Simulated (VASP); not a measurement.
# Ge2W (P4/mmm) in VASP: notebook, part 2 of 2

VASP 6.6.1. The steps go on from the part before.

**3. Relaxation of cell and atoms, PBE (species swapped into the FeSi2 type (P4/mmm, No. 123))**

INCAR

```
PREC = Accurate ; ENCUT = 600
EDIFF = 1E-6 ; ISMEAR = 0
SIGMA = 0.1 ; LREAL = False
LASPH = True ; NELM = 100
ALGO = Normal ; ISIF = 3
LWAVE = False ; LCHARG = False
GGA = PE ; IBRION = 2
NSW = 100 ; EDIFFG = -0.01
```

KPOINTS

```
regular mesh
0
Gamma
  14 14 8
```

POSCAR

```
Ge2W
1.0
    3.0983654969      0.0000000000      0.0000000000
    0.0000000000      3.0983654969      0.0000000000
    0.0000000000      0.0000000000      5.5531110797
Ge W
2 1
Direct
    0.5000000000      0.5000000000      0.7242310071
    0.5000000000      0.5000000000      0.2757689929
    0.0000000000      0.0000000000      0.0000000000
```

Potentials or basis: VASP PAW PBE potentials, release 64 (Ge_d, W_sv).

Launch:

```
$ cat potpaw_PBE.64/Ge_d/POTCAR potpaw_PBE.64/W_sv/POTCAR > POTCAR
$ mpirun -np 1 vasp_std > vasp.out
```

OUTCAR:

```text
PREC = Accurate
   ENCUT = 600
   EDIFF = 1E-6
   ISMEAR = 0
   LREAL = False
   LASPH = True
   NELM = 100
   ISIF = 3
   GGA = PE
   IBRION = 2
   NSW = 100
   EDIFFG = -0.01

 ion  position               nearest neighbor table
   1  0.500  0.500  0.724-   2 2.49   3 2.67   3 2.67   3 2.67   3 2.67
   2  0.500  0.500  0.276-   1 2.49   3 2.67   3 2.67   3 2.67   3 2.67
   3  0.000  0.000  0.000-   1 2.67   2 2.67   1 2.67   2 2.67   1 2.67   2 2.67   1 2.67   2 2.67

  LATTYP: Found a simple tetragonal cell.
 ALAT       =     3.0983654969
 C/A-ratio  =     1.7922711459

  Lattice vectors:

 A1 = (   3.0983654969,   0.0000000000,   0.0000000000)
 A2 = (   0.0000000000,   3.0983654969,   0.0000000000)
 A3 = (   0.0000000000,   0.0000000000,   5.5531110797)

Analysis of symmetry for initial positions (statically):
=====================================================================
 Subroutine PRICEL returns:
 Original cell was already a primitive cell.

 Routine SETGRP: Setting up the symmetry group for a
 simple tetragonal supercell.

 Subroutine GETGRP returns: Found 16 space group operations
 (whereof 16 operations were pure point group operations)
 out of a pool of 16 trial point group operations.

The static configuration has the point symmetry D_4h.

Analysis of symmetry for dynamics (positions and initial velocities):
=====================================================================
 Subroutine PRICEL returns:
 Original cell was already a primitive cell.

 Routine SETGRP: Setting up the symmetry group for a
 simple tetragonal supercell.

 Subroutine GETGRP returns: Found 16 space group operations
 (whereof 16 operations were pure point group operations)
 out of a pool of 16 trial point group operations.

The dynamic configuration has the point symmetry D_4h.

[... 122 lines left out ...]
  Fermi-wavevector in a.u.,A,eV,Ry     =   1.512019  2.857302 31.105677  2.286203
  Thomas-Fermi vector in A             =   2.621999
   LORBIT       =      0    0 simple, 1 ext, 2 COOP (PROOUT), +10 PAW based schemes
   GGA     = PE    functional components
   LHFCALC =     F    Hartree Fock is set to
   AEXX    =    0.0000 exact exchange contribution
   IVDW    =     0    specifies the selected vdW correction
   LEPSILON=     F    determine dielectric tensor
   LRPA    =     F    only Hartree local field effects (RPA)
 conjugate gradient relaxation of ions
 non-spin polarized calculation
 Gauss-broadening in eV      SIGMA  =   0.10
  energy-cutoff  :      600.00
  volume of cell :       53.31
 maximum number of plane-waves:      1816
 NGX is ok and might be reduce to    28
   NGX = 13   NGY = 13   NGZ = 23

--------------------------------------- Ionic step        1  -------------------------------------------

 number of electron      41.9999997 magnetization

 Free energy of the ion-electron system (eV)
  ---------------------------------------------------
  ext. energy  EPLUGINS =         0.00000000
  ---------------------------------------------------
  free energy    TOTEN  =       -21.15680552 eV

  energy without entropy =      -21.14557944  energy(sigma->0) =      -21.15119248

------------------------ aborting loop because EDIFF is reached ----------------------------------------

  FORCE on cell =-STRESS in cart. coord.  units (eV):
  Direction    XX          YY          ZZ          XY          YZ          ZX
  --------------------------------------------------------------------------------------
  -------------------------------------------------------------------------------------
  Total        0.1538276      0.1538276      0.1042421      0.0000000      0.0000000     -0.0000000
  in kB        4.6232063      4.6232063      3.1329406      0.0000000      0.0000000     -0.0000000
  external PRESSURE =       4.1264511 kB  Pullay stress =       0.0000000 kB
[... 98 lines left out ...]
--------------------------------------- Ionic step        4  -------------------------------------------

 number of electron      41.9999996 magnetization

 Free energy of the ion-electron system (eV)
  ---------------------------------------------------
  ext. energy  EPLUGINS =         0.00000000
  ---------------------------------------------------
  free energy    TOTEN  =       -21.15704043 eV

  energy without entropy =      -21.14575150  energy(sigma->0) =      -21.15139596

 E-fermi :   7.8045     XC(G=0): -11.8615

 val. band max:        7.8035902121   @ k =   0.1429   0.1429   0.1250
 cond. band min:       7.8054173872   @ k =   0.0714   0.0714   0.3750
 fundamental gap:      0.0018271751
 Fermi energy:         7.8044938701

 k-point     1 :       0.0000    0.0000    0.0000
  band No.  band energies     occupation
      1     -65.9088      2.00000
      2     -30.1920      2.00000
      3     -30.0222      2.00000
      4     -30.0222      2.00000
      5     -16.7155      2.00000
      6     -16.6465      2.00000
[... 661 lines left out ...]
     24       9.9926      0.00000
     25      11.9376      0.00000

 [... further k-points ...]
[... 5 lines left out ...]
  --------------------------------------------------------------------------------------
  -------------------------------------------------------------------------------------
  Total        0.0278249      0.0278249      0.0048113      0.0000000      0.0000000      0.0000000
  in kB        0.8344752      0.8344752      0.1442906      0.0000000      0.0000000      0.0000000
  external PRESSURE =       0.6044137 kB  Pullay stress =       0.0000000 kB
[... 18 lines left out ...]
  FREE ENERGIE OF THE ION-ELECTRON SYSTEM (eV)
  ---------------------------------------------------
  free  energy   TOTEN  =       -21.1570404287 eV

  energy  without entropy=      -21.1457514994  energy(sigma->0) =      -21.15139596

 reached required accuracy - stopping structural energy minimisation
```

Run time: 11 min. Hardware: 1 thread of Intel Xeon Platinum 8375C at 2.90GHz (Ice Lake), shared host; peak memory 0.41 GiB.

What came out:

- Free energy: -21.1570 eV
- Relaxed volume: 17.81 Å³/atom
- Relaxed cell: a = 3.101 Å, b = 3.101 Å, c = 5.556 Å, α = 90.00°, β = 90.00°, γ = 90.00°
- Space group after relaxing (to 0.05 Å): P4/mmm (No. 123)
- Energy gained by relaxing: 0.1 meV/atom
- Ionic steps: 4
- Pressure after relaxing: 0.1 GPa
- Largest force after relaxing: 0.005 eV/Å
- Band gap on the k mesh: none (metal or under the smearing width)

Forces in eV/Å, atoms in the order of the input:
```
Ge   0.000  0.000 -0.005
Ge   0.000  0.000  0.005
W    0.000  0.000  0.000
```

The path:
```csv
step,energy change (eV),largest force (eV/Å),pressure (GPa),volume (Å³)
1,0.0000,0.0304,0.41,53.31
2,0.0001,0.0481,-0.71,53.66
3,-0.0003,0.0079,-0.25,53.49
4,-0.0002,0.0053,0.06,53.42
```

Final structure:
```yaml
crystal:
  lattice:
    - [3.10084, 0.00000, 0.00000]
    - [0.00000, 3.10084, 0.00000]
    - [0.00000, 0.00000, 5.55612]
  atoms:
    - { symbol: Ge, position: [0.50000, 0.50000, 0.72415] }
    - { symbol: Ge, position: [0.50000, 0.50000, 0.27585] }
    - { symbol: W, position: [0.00000, 0.00000, 0.00000] }
```

Spin-orbit coupling is left out, which matters for the levels of W.

**4. Single point, PBE (the structure that the rattled cell fell into)**

INCAR

```
SYSTEM = Ge2W
  PREC = Accurate
  ENCUT = 520
  EDIFF = 1E-7
  ISMEAR = 0
  SIGMA = 0.1
  LREAL = .FALSE.
  LASPH = .TRUE.
  NELM = 100
  ALGO = Normal
  ISIF = 2
  LWAVE = .FALSE.
  LCHARG = .TRUE.
  GGA = PE
  LELF = .TRUE.
  LVHAR = .TRUE.
  NBANDS = 28
```

KPOINTS

```
regular mesh
0
G
  16 14 8
  0 0 0
```

POSCAR

```
Ge2W
1.0
    2.9422227775      0.0000000000      0.0000000000
    0.0000000000      3.2544773096      0.0000000000
    0.0000000000      0.0000000000      5.5792667405
Ge W
2 1
Direct
    0.0000000000      0.0000000000      0.2228419562
    0.0000000000      0.0000000000      0.7771580438
    0.5000000000      0.5000000000      0.5000000000
```

Potentials or basis: VASP PAW PBE potentials, release 64 (Ge_d, W_sv).

Launch:

```
$ cat potpaw_PBE.64/Ge_d/POTCAR potpaw_PBE.64/W_sv/POTCAR > POTCAR
$ mpirun -np 1 vasp_std > vasp.out
```

OUTCAR:

```text
SYSTEM = Ge2W
   PREC = Accurate
   ENCUT = 520
   EDIFF = 1E-7
   ISMEAR = 0
   LREAL = .FALSE.
   LASPH = .TRUE.
   NELM = 100
   ISIF = 2
   GGA = PE

 ion  position               nearest neighbor table
   1  0.000  0.000  0.223-   2 2.49   3 2.68   3 2.68   3 2.68   3 2.68
   2  0.000  0.000  0.777-   1 2.49   3 2.68   3 2.68   3 2.68   3 2.68
   3  0.500  0.500  0.500-   1 2.68   2 2.68   1 2.68   2 2.68   1 2.68   2 2.68   1 2.68   2 2.68

  LATTYP: Found a simple orthorhombic cell.
 ALAT       =     2.9422227775
 B/A-ratio  =     1.1061287862
 C/A-ratio  =     1.8962761023

  Lattice vectors:

 A1 = (   2.9422227775,   0.0000000000,   0.0000000000)
 A2 = (   0.0000000000,   3.2544773096,   0.0000000000)
 A3 = (   0.0000000000,   0.0000000000,   5.5792667405)

Analysis of symmetry for initial positions (statically):
=====================================================================
 Subroutine PRICEL returns:
 Original cell was already a primitive cell.

 Routine SETGRP: Setting up the symmetry group for a
 simple orthorhombic supercell.

 Subroutine GETGRP returns: Found  8 space group operations
 (whereof  8 operations were pure point group operations)
 out of a pool of  8 trial point group operations.

The static configuration has the point symmetry D_2h.

Analysis of symmetry for dynamics (positions and initial velocities):
=====================================================================
 Subroutine PRICEL returns:
 Original cell was already a primitive cell.

 Routine SETGRP: Setting up the symmetry group for a
 simple orthorhombic supercell.

 Subroutine GETGRP returns: Found  8 space group operations
 (whereof  8 operations were pure point group operations)
 out of a pool of  8 trial point group operations.

The dynamic configuration has the point symmetry D_2h.

 Subroutine INISYM returns: Found  8 space group operations
 (whereof  8 operations are pure point group operations),
 and found     1 'primitive' translations
[... 109 lines left out ...]
   NUPDOWN=      -1.0000    fix difference up-down
   EMIN   =  10.00;   EMAX   =-10.00  energy-range for DOS
   EFERMI =   0.00;   METHOD = LEGACY
   ISMEAR =     0;   SIGMA  =   0.10  broadening in eV -4-tet -1-fermi 0-gaus
   EFERMI_NEDOS =   21; number of points for ismear=-14 and -15
   IALGO  =     38    algorithm
   IMIX   =      4    mixing-type and parameters
     AMIX     =   0.40;   BMIX     =  1.00
     AMIX_MAG =   1.60;   BMIX_MAG =  1.00
  volume/ion in A,a.u.               =      17.81       120.17
  Fermi-wavevector in a.u.,A,eV,Ry     =   1.510938  2.855259 31.061194  2.282933
  Thomas-Fermi vector in A             =   2.621061
   LORBIT       =      0    0 simple, 1 ext, 2 COOP (PROOUT), +10 PAW based schemes
   GGA     = PE    functional components
   LHFCALC =     F    Hartree Fock is set to
   AEXX    =    0.0000 exact exchange contribution
   IVDW    =     0    specifies the selected vdW correction
   LEPSILON=     F    determine dielectric tensor
   LRPA    =     F    only Hartree local field effects (RPA)
 non-spin polarized calculation
 Gauss-broadening in eV      SIGMA  =   0.10
  energy-cutoff  :      520.00
  volume of cell :       53.42
 maximum number of plane-waves:      1462
 NGX is ok and might be reduce to    24
   NGX = 11   NGY = 13   NGZ = 21

 number of electron      41.9999996 magnetization

 Free energy of the ion-electron system (eV)
  ---------------------------------------------------
  ext. energy  EPLUGINS =         0.00000000
  ---------------------------------------------------
  free energy    TOTEN  =       -21.16771827 eV

  energy without entropy =      -21.15866507  energy(sigma->0) =      -21.16319167

 E-fermi :   7.8889     XC(G=0): -11.8622

 val. band max:        7.8880268542   @ k =   0.1250   0.0714   0.1250
 cond. band min:       7.8899117376   @ k =   0.3750   0.2143   0.3750
 fundamental gap:      0.0018848835
 Fermi energy:         7.8888593305

 k-point     1 :       0.0000    0.0000    0.0000
  band No.  band energies     occupation
      1     -65.9524      2.00000
      2     -30.2191      2.00000
      3     -30.1413      2.00000
      4     -29.9589      2.00000
      5     -16.7306      2.00000
      6     -16.6467      2.00000
[... 733 lines left out ...]
     27      14.3645      0.00000
     28      16.7894      0.00000

 [... further k-points ...]
[... 5 lines left out ...]
  --------------------------------------------------------------------------------------
  -------------------------------------------------------------------------------------
  Total        0.0548621      0.0733618      0.0378789     -0.0000000      0.0000000      0.0000000
  in kB        1.6453139      2.2001216      1.1359888     -0.0000000      0.0000000      0.0000000
  external PRESSURE =       1.6604748 kB  Pullay stress =       0.0000000 kB

 VOLUME and BASIS-vectors are now :
 -----------------------------------------------------------------------------
  energy-cutoff  :      520.00
  volume of cell :       53.42
      direct lattice vectors                 reciprocal lattice vectors
     2.942222778  0.000000000  0.000000000     0.339879090  0.000000000  0.000000000
     0.000000000  3.254477310  0.000000000     0.000000000  0.307269004  0.000000000
     0.000000000  0.000000000  5.579266740     0.000000000  0.000000000  0.179235023

 POSITION                                       TOTAL-FORCE (eV/Angst)
 -----------------------------------------------------------------------------------
      0.00000      0.00000      1.24329         0.000000      0.000000     -0.020347
      0.00000      0.00000      4.33597        -0.000000      0.000000      0.020347
      1.47111      1.62724      2.78963         0.000000      0.000000      0.000000
 -----------------------------------------------------------------------------------
    total drift:                                0.000000      0.000000     -0.000000

  FREE ENERGIE OF THE ION-ELECTRON SYSTEM (eV)
  ---------------------------------------------------
  free  energy   TOTEN  =       -21.1677182651 eV

  energy  without entropy=      -21.1586650675  energy(sigma->0) =      -21.16319167
```

Wall time 6.1 min (1 thread of Intel Xeon Platinum 8375C at 2.90GHz (Ice Lake), shared host); peak memory 0.54 GiB.

What came out:

```
Free energy            : -21.1677 eV
Pressure               : 0.2 GPa
Largest force          : 0.020 eV/Å
Band gap on the k mesh : none (metal or under the smearing width)
```

Forces in eV/Å, atoms in the order of the input:
```
Ge   0.000  0.000 -0.020
Ge   0.000  0.000  0.020
W    0.000  0.000  0.000
```

Stress tensor (GPa, compression positive):
```
0.16 0.00 0.00
0.00 0.22 0.00
0.00 0.00 0.11
```

**5. Overview**

| task | cell | k mesh | cutoff (eV) | gap on the mesh (eV) | pressure (GPa) | largest force (eV/Å) |
| --- | --- | --- | --- | --- | --- | --- |
| single point | species swapped into the FeSi2 type (P4/mmm, No. 123) | 14 × 14 × 8 | 520 | none | 0.2 | 0.02 |
| relaxation of cell and atoms | relaxed from: species swapped into the FeSi2 type (P4/mmm, No. 123) | 14 × 14 × 8 | 600 | none | 0.1 | 0.01 |
| single point | the structure that the rattled cell fell into | 16 × 14 × 8 | 520 | none | 0.2 | 0.02 |

Alike in all rows: level PBE; potentials or basis VASP PAW PBE potentials, release 64 (Ge_d, W_sv); no spin polarisation; smearing gaussian 0.1 eV.

Absolute energies hang on the potentials; compare differences alone.
